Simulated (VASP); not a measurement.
**Ge2Sb2Te5: convergence with the precision settings and SCF threshold**

A convergence test on Ge2Sb2Te5: the precision settings and SCF threshold. The series runs use PBEsol. The precision settings tried: PREC = Low; PREC = Medium; PREC = Normal; PREC = Single; PREC = Accurate; LREAL = Auto; ADDGRID = .TRUE.; LASPH = .TRUE.. The SCF threshold tried: EDIFF = 0.01; EDIFF = 0.001; EDIFF = 1E-04; EDIFF = 1E-05; EDIFF = 1E-06; EDIFF = 1E-08. The start is a computed cell from the Materials Project.

Method: PBEsol; plane waves and PAW (Ge_d, Sb, Te), in VASP 6.6.1.

Report form: the programs' logs are mostly left out.

**1. Set-up**

Symmetry: P-3m1, No. 164, trigonal system. Conventional cell: a = 4.294 Å, b = 4.294 Å, c = 17.101 Å, α = 90.00°, β = 90.00°, γ = 120.00°. Nearest to Ge lie 6 Te at 3.00 to 3.04 Å. Nearest to Sb lie 6 Te at 3.01 to 3.20 Å. Nearest to Te lie 6 Ge at 3.04 Å. Nearest to Te lie 3 Ge at 3.00 Å and 3 Sb at 3.20 Å. Nearest to Te lie 3 Sb at 3.01 Å. Farther neighbours and most contacts between anions are not listed.

Structure file:

```xyz
9
Lattice="4.2941 0.0000 0.0000 -2.1470 3.7188 0.0000 0.0000 0.0000 17.1013" Properties=species:S:1:pos:R:3 pbc="T T T"
Ge    0.0000    2.4792   15.3417
Ge    2.1470    1.2396    1.7596
Sb    0.0000    0.0000   11.6278
Sb    0.0000    0.0000    5.4736
Te    0.0000    0.0000    0.0000
Te    2.1470    1.2396   13.6547
Te    0.0000    2.4792    3.4466
Te    0.0000    2.4792    9.9206
Te    2.1470    1.2396    7.1807
```

**2. Precision settings: PREC = Low**

PREC sets the FFT grids, and LREAL, ADDGRID and LASPH trade speed for accuracy. PBEsol restores the gradient expansion of exchange and is tuned for the cells of solids.

INCAR reads:

```
SYSTEM = Ge2Sb2Te5
PREC = Low
ENCUT = 410
EDIFF = 1E-06
NELM = 100
ISMEAR = -1
SIGMA = 0.05
LREAL = .FALSE.
ALGO = Normal
GGA = PS
NBANDS = 43
LORBIT = 11
LWAVE = .FALSE.
LCHARG = .FALSE.
KPAR = 8
ISIF = 2
```

POSCAR reads:

```
Ge2Sb2Te5
1.0
    4.2940644248      0.0000000000      0.0000000000
   -2.1470322124      3.7187688774      0.0000000000
    0.0000000000      0.0000000000     17.1013460000
Ge Sb Te
2 2 5
Direct
    0.3333333300      0.6666666700      0.8971050000
    0.6666666700      0.3333333300      0.1028950000
    0.0000000000      0.0000000000      0.6799320000
    0.0000000000      0.0000000000      0.3200680000
    0.0000000000      0.0000000000      0.0000000000
    0.6666666700      0.3333333300      0.7984580000
    0.3333333300      0.6666666700      0.2015420000
    0.3333333300      0.6666666700      0.5801080000
    0.6666666700      0.3333333300      0.4198920000
```

KPOINTS reads:

```
Automatic mesh
0
Gamma
7 7 2
0 0 0
```

The projector-augmented-wave data sets are Ge_d, Sb and Te (PBE family, release 64).

The run is started by

```
$ mpirun -np 8 vasp_std
```

It took 11 s on 8 MPI ranks of Intel Xeon 6975P-C (Granite Rapids), shared host; peak memory 1.9 GiB; 85 s of CPU time.

The gap is read on the k-mesh alone, so it is an upper bound where the band edges lie off the mesh. Spin-orbit coupling is off here; with elements this heavy it splits and shifts levels by tenths of an eV or more. The PAW data sets were made with PBE, which is usual practice but a small mismatch for other functionals.

Numbers from this step:

```yaml
scf_cycles: 27
electrons: 68
bands: 43
irreducible_k_points: 16
symmetry_operations: 12
free_energy_toten: -37.52 eV
energy_at_zero_smearing: -37.52 eV
fermi_energy: 6.178 eV
pressure: -2.183 GPa
metallic: no
valence_top_at_k: 0, 0, 0
conduction_bottom_at_k: 0, 0, 0
least_direct_gap_at_k: 0, 0, 0
gap_on_the_k_mesh: 0.2697 eV
least_direct_gap_on_the_k_mesh: 0.2697 eV
```

The series starts at -4.1685 eV an atom and -2.18 GPa, after 27 cycles in 11 s.

**3. Precision settings: PREC = Medium**

Changes to INCAR since step 2:

```diff
@@ -1,3 +1,3 @@
 SYSTEM = Ge2Sb2Te5
-PREC = Low
+PREC = Medium
 ENCUT = 410
```

POSCAR is that of step 2.

KPOINTS is that of step 2.

The run is started by

```
$ mpirun -np 8 vasp_std
```

Elapsed: 7.4 s, on 8 MPI ranks; peak memory 1.9 GiB; 55 s of CPU time.

Against the first of the series the energy moves by +1.35 meV an atom and the pressure by -0.20 GPa, after 15 cycles in 7.4 s.

**4. Precision settings: PREC = Normal**

Changes to INCAR since step 3:

```diff
@@ -1,3 +1,3 @@
 SYSTEM = Ge2Sb2Te5
-PREC = Medium
+PREC = Normal
 ENCUT = 410
```

POSCAR is that of step 3.

KPOINTS is that of step 3.

The run is started by

```
$ mpirun -np 8 vasp_std
```

Wall time 13 s (8 MPI ranks); peak memory 2.5 GiB; 1.7 min of CPU time.

Against the first of the series the energy moves by +1.48 meV an atom and the pressure by -0.08 GPa, after 26 cycles in 13 s.

**5. Precision settings: PREC = Single**

Changes to INCAR since step 4:

```diff
@@ -1,3 +1,3 @@
 SYSTEM = Ge2Sb2Te5
-PREC = Normal
+PREC = Single
 ENCUT = 410
```

POSCAR is that of step 4.

KPOINTS is that of step 4.

The run is started by

```
$ mpirun -np 8 vasp_std
```

Run time: 11 s. Hardware: 8 MPI ranks; peak memory 1.9 GiB; 82 s of CPU time.

Against the first of the series the energy moves by +1.36 meV an atom and the pressure by -0.21 GPa, after 15 cycles in 11 s.

**6. Precision settings: PREC = Accurate**

Changes to INCAR since step 5:

```diff
@@ -1,3 +1,3 @@
 SYSTEM = Ge2Sb2Te5
-PREC = Single
+PREC = Accurate
 ENCUT = 410
```

POSCAR is that of step 5.

KPOINTS is that of step 5.

The run is started by

```
$ mpirun -np 8 vasp_std
```

The job ended after 22 s (8 MPI ranks; peak memory 3.4 GiB; 2.9 min of CPU time).

Against the first of the series the energy moves by +1.46 meV an atom and the pressure by -0.08 GPa, after 26 cycles in 22 s.

**7. Precision settings: LREAL = Auto**

Changes to INCAR since step 6:

```diff
@@ -7,3 +7,3 @@
 SIGMA = 0.05
-LREAL = .FALSE.
+LREAL = Auto
 ALGO = Normal
```

POSCAR is that of step 6.

KPOINTS is that of step 6.

The run is started by

```
$ mpirun -np 8 vasp_std
```

Wall time 28 s (8 MPI ranks); peak memory 3.2 GiB.

Against PREC = Accurate, on which this run builds, the energy moves by -0.41 meV an atom and the pressure by -0.03 GPa, after 27 cycles in 28 s.

**8. Precision settings: ADDGRID on**

Changes to INCAR since step 7:

```diff
@@ -7,3 +7,3 @@
 SIGMA = 0.05
-LREAL = Auto
+LREAL = .FALSE.
 ALGO = Normal
@@ -16 +16,2 @@
 ISIF = 2
+ADDGRID = .TRUE.
```

POSCAR is that of step 7.

KPOINTS is that of step 7.

The run is started by

```
$ mpirun -np 8 vasp_std
```

Run time: 42 s. Hardware: 8 MPI ranks; peak memory 4.4 GiB.

Against PREC = Accurate, on which this run builds, the energy stays within 0.01 meV an atom and the pressure within 0.01 GPa, after 26 cycles in 42 s.

**9. Precision settings: LASPH on**

Changes to INCAR since step 8:

```diff
@@ -16,2 +16,2 @@
 ISIF = 2
-ADDGRID = .TRUE.
+LASPH = .TRUE.
```

POSCAR is that of step 8.

KPOINTS is that of step 8.

The run is started by

```
$ mpirun -np 8 vasp_std
```

Wall time 26 s (8 MPI ranks); peak memory 3.3 GiB; 3.3 min of CPU time.

Against PREC = Accurate, on which this run builds, the energy moves by -0.17 meV an atom and the pressure by +0.02 GPa, after 26 cycles in 26 s.

**10. The precision settings series as a table**

This step: convergence of PBEsol results with the precision; plane waves and PAW (VASP 6.6.1).

Derived from the runs above.

Differences are taken from the run with PREC = Normal. Results of the series, by row:

| setting | status | energy less the reference (meV/atom) | pressure (GPa) | largest force difference (meV/Å) | gap (eV) | SCF cycles | wall time (s) |
| --- | --- | --- | --- | --- | --- | --- | --- |
| PREC = Low | converged | -1.482 | -2.183 | 22.28 | 0.2697 | 27 | 11.2 |
| PREC = Medium | converged | -0.1366 | -2.386 | 10.62 | 0.2699 | 15 | 7.4 |
| PREC = Normal | converged | 0 | -2.263 | 0 | 0.2698 | 26 | 13.4 |
| PREC = Single | converged | -0.1224 | -2.39 | 27.9 | 0.27 | 15 | 10.8 |
| PREC = Accurate | converged | -0.02148 | -2.259 | 1.927 | 0.2698 | 26 | 22 |
| LREAL = Auto | converged | -0.4308 | -2.291 | 5.15 | 0.2696 | 27 | 28 |
| ADDGRID = .TRUE. | converged | -0.01688 | -2.259 | 0.586 | 0.2698 | 26 | 42 |
| LASPH = .TRUE. | converged | -0.1917 | -2.239 | 2.656 | 0.2707 | 26 | 26 |

**11. SCF threshold: EDIFF = 0.01**

This step: PBEsol; plane waves and PAW (Ge_d, Sb, Te) (VASP 6.6.1).

EDIFF stops the electronic loop; forces need it tighter than energies do.

Changes to INCAR since step 9:

```diff
@@ -3,3 +3,3 @@
 ENCUT = 410
-EDIFF = 1E-06
+EDIFF = 0.01
 NELM = 100
@@ -16,2 +16 @@
 ISIF = 2
-LASPH = .TRUE.
```

POSCAR is that of step 9.

KPOINTS is that of step 9.

The run is started by

```
$ mpirun -np 8 vasp_std
```

It took 10 s on 8 MPI ranks; peak memory 3.1 GiB.

Numbers from this step:

```yaml
scf_cycles: 10
energy_at_zero_smearing: -37.50 eV
fermi_energy: 6.172 eV
pressure: -1.866 GPa
gap_on_the_k_mesh: 0.2619 eV
least_direct_gap_on_the_k_mesh: 0.2619 eV
```

The series starts at -4.1671 eV an atom and -1.87 GPa, after 10 cycles in 10 s.

**12. SCF threshold: EDIFF = 0.001**

Changes to INCAR since step 11:

```diff
@@ -3,3 +3,3 @@
 ENCUT = 410
-EDIFF = 0.01
+EDIFF = 0.001
 NELM = 100
```

POSCAR is that of step 11.

KPOINTS is that of step 11.

The run is started by

```
$ mpirun -np 8 vasp_std
```

The job ended after 10 s (8 MPI ranks; peak memory 3.1 GiB; 78 s of CPU time).

Against the run before the energy moves by -0.02 meV an atom and the pressure by -0.09 GPa, after 10 cycles in 10 s.

**13. SCF threshold: EDIFF = 1E-04**

Changes to INCAR since step 12:

```diff
@@ -3,3 +3,3 @@
 ENCUT = 410
-EDIFF = 0.001
+EDIFF = 1E-04
 NELM = 100
```

POSCAR is that of step 12.

KPOINTS is that of step 12.

The run is started by

```
$ mpirun -np 8 vasp_std
```

Wall time 13 s (8 MPI ranks); peak memory 3.1 GiB.

Against the run before the energy moves by +0.08 meV an atom and the pressure by -0.41 GPa, after 13 cycles in 13 s.

**14. SCF threshold: EDIFF = 1E-05**

Changes to INCAR since step 13:

```diff
@@ -3,3 +3,3 @@
 ENCUT = 410
-EDIFF = 1E-04
+EDIFF = 1E-05
 NELM = 100
```

POSCAR is that of step 13.

KPOINTS is that of step 13.

The run is started by

```
$ mpirun -np 8 vasp_std
```

It took 14 s on 8 MPI ranks; peak memory 3.2 GiB; 1.8 min of CPU time.

Against the run before the energy stays within 0.01 meV an atom; the pressure moves by -0.02 GPa, after 14 cycles in 14 s.

**15. SCF threshold: EDIFF = 1E-06**

Changes to INCAR since step 14:

```diff
@@ -3,3 +3,3 @@
 ENCUT = 410
-EDIFF = 1E-05
+EDIFF = 1E-06
 NELM = 100
```

POSCAR is that of step 14.

KPOINTS is that of step 14.

The run is started by

```
$ mpirun -np 8 vasp_std
```

It took 23 s on 8 MPI ranks; peak memory 3.4 GiB.

Against the run before the energy moves by +0.03 meV an atom and the pressure by +0.12 GPa, after 26 cycles in 23 s.

**16. SCF threshold: EDIFF = 1E-08**

Changes to INCAR since step 15:

```diff
@@ -3,3 +3,3 @@
 ENCUT = 410
-EDIFF = 1E-06
+EDIFF = 1E-08
 NELM = 100
```

POSCAR is that of step 15.

KPOINTS is that of step 15.

The run is started by

```
$ mpirun -np 8 vasp_std
```

It took 33 s on 8 MPI ranks; peak memory 3.4 GiB; 4.3 min of CPU time.

Against the run before the energy stays within 0.01 meV an atom; the pressure moves by +0.01 GPa, after 39 cycles in 33 s.

**17. The SCF threshold series as a table**

This step: convergence of PBEsol results with the threshold; plane waves and PAW (VASP 6.6.1).

Derived from the runs above.

Differences are taken from the run with EDIFF = 1E-08. Results of the series, by row:

| setting | status | energy less the reference (meV/atom) | pressure (GPa) | largest force difference (meV/Å) | gap (eV) | SCF cycles | wall time (s) |
| --- | --- | --- | --- | --- | --- | --- | --- |
| EDIFF = 0.01 | converged | -0.09107 | -1.866 | 11.37 | 0.2619 | 10 | 10.2 |
| EDIFF = 0.001 | converged | -0.1079 | -1.954 | 6.768 | 0.262 | 10 | 10.4 |
| EDIFF = 1E-04 | converged | -0.0252 | -2.362 | 4.172 | 0.2699 | 13 | 12.6 |
| EDIFF = 1E-05 | converged | -0.02538 | -2.38 | 3.748 | 0.27 | 14 | 14.2 |
| EDIFF = 1E-06 | converged | -5.22e-5 | -2.259 | 0.237 | 0.2698 | 26 | 23 |
| EDIFF = 1E-08 | converged | 0 | -2.252 | 0 | 0.2699 | 39 | 33 |

**18. Results**

| Quantity | Value |
| --- | --- |
| spread of the pressure over the precision settings | 0.208 GPa |
| spread of the energy over the precision settings | 1.48 meV/atom |
| SCF threshold from which the energy stays within 10 meV/atom of the reference | EDIFF = 0.01 |
| SCF threshold from which the energy stays within 1 meV/atom of the reference | EDIFF = 0.01 |
| SCF threshold from which the pressure stays within 0.2 GPa of the reference | EDIFF = 1E-04 |
| spread of the pressure over the SCF threshold | 0.514 GPa |
| spread of the energy over the SCF threshold | 0.108 meV/atom |

What this shows: Among the precision settings, PREC = Low moves the energy most against PREC = Accurate (-1.5 meV an atom), and PREC = Single the pressure (-0.13 GPa). The fastest converged run is PREC = Medium, at 7.4 s against 22 s; on a shared host such times are rough. LREAL = Auto is slower here: projection in real space pays only in large cells. From EDIFF = 0.01 on, the energy stays within 1 meV an atom of the reference, at 31 % of its time. The pressure holds within 0.2 GPa from EDIFF = 1E-04 on. The loosest stop saves 29 of 39 cycles and costs -0.1 meV an atom, +0.39 GPa, 11.4 meV/Å in forces.

[Lines on the potential files, build, host, timing and source positions are cut from VASP's logs without a mark.]

[Logs are printed without paths, hosts, clocks, repeated set-up lines and the standing remarks that a program may print on its own settings, such as how far it seeks lower states.]

[Hosts, paths, dates, database ids (printed as entryN), source tags and the programs' standing remarks are cut or masked in the printed files.]

[A measured line is paired with the nearest computed mode of its activity, which favours agreement.]

[In band tables of VASP the shares of atoms and orbitals are scaled to a sum of 1 inside the atoms' spheres.]
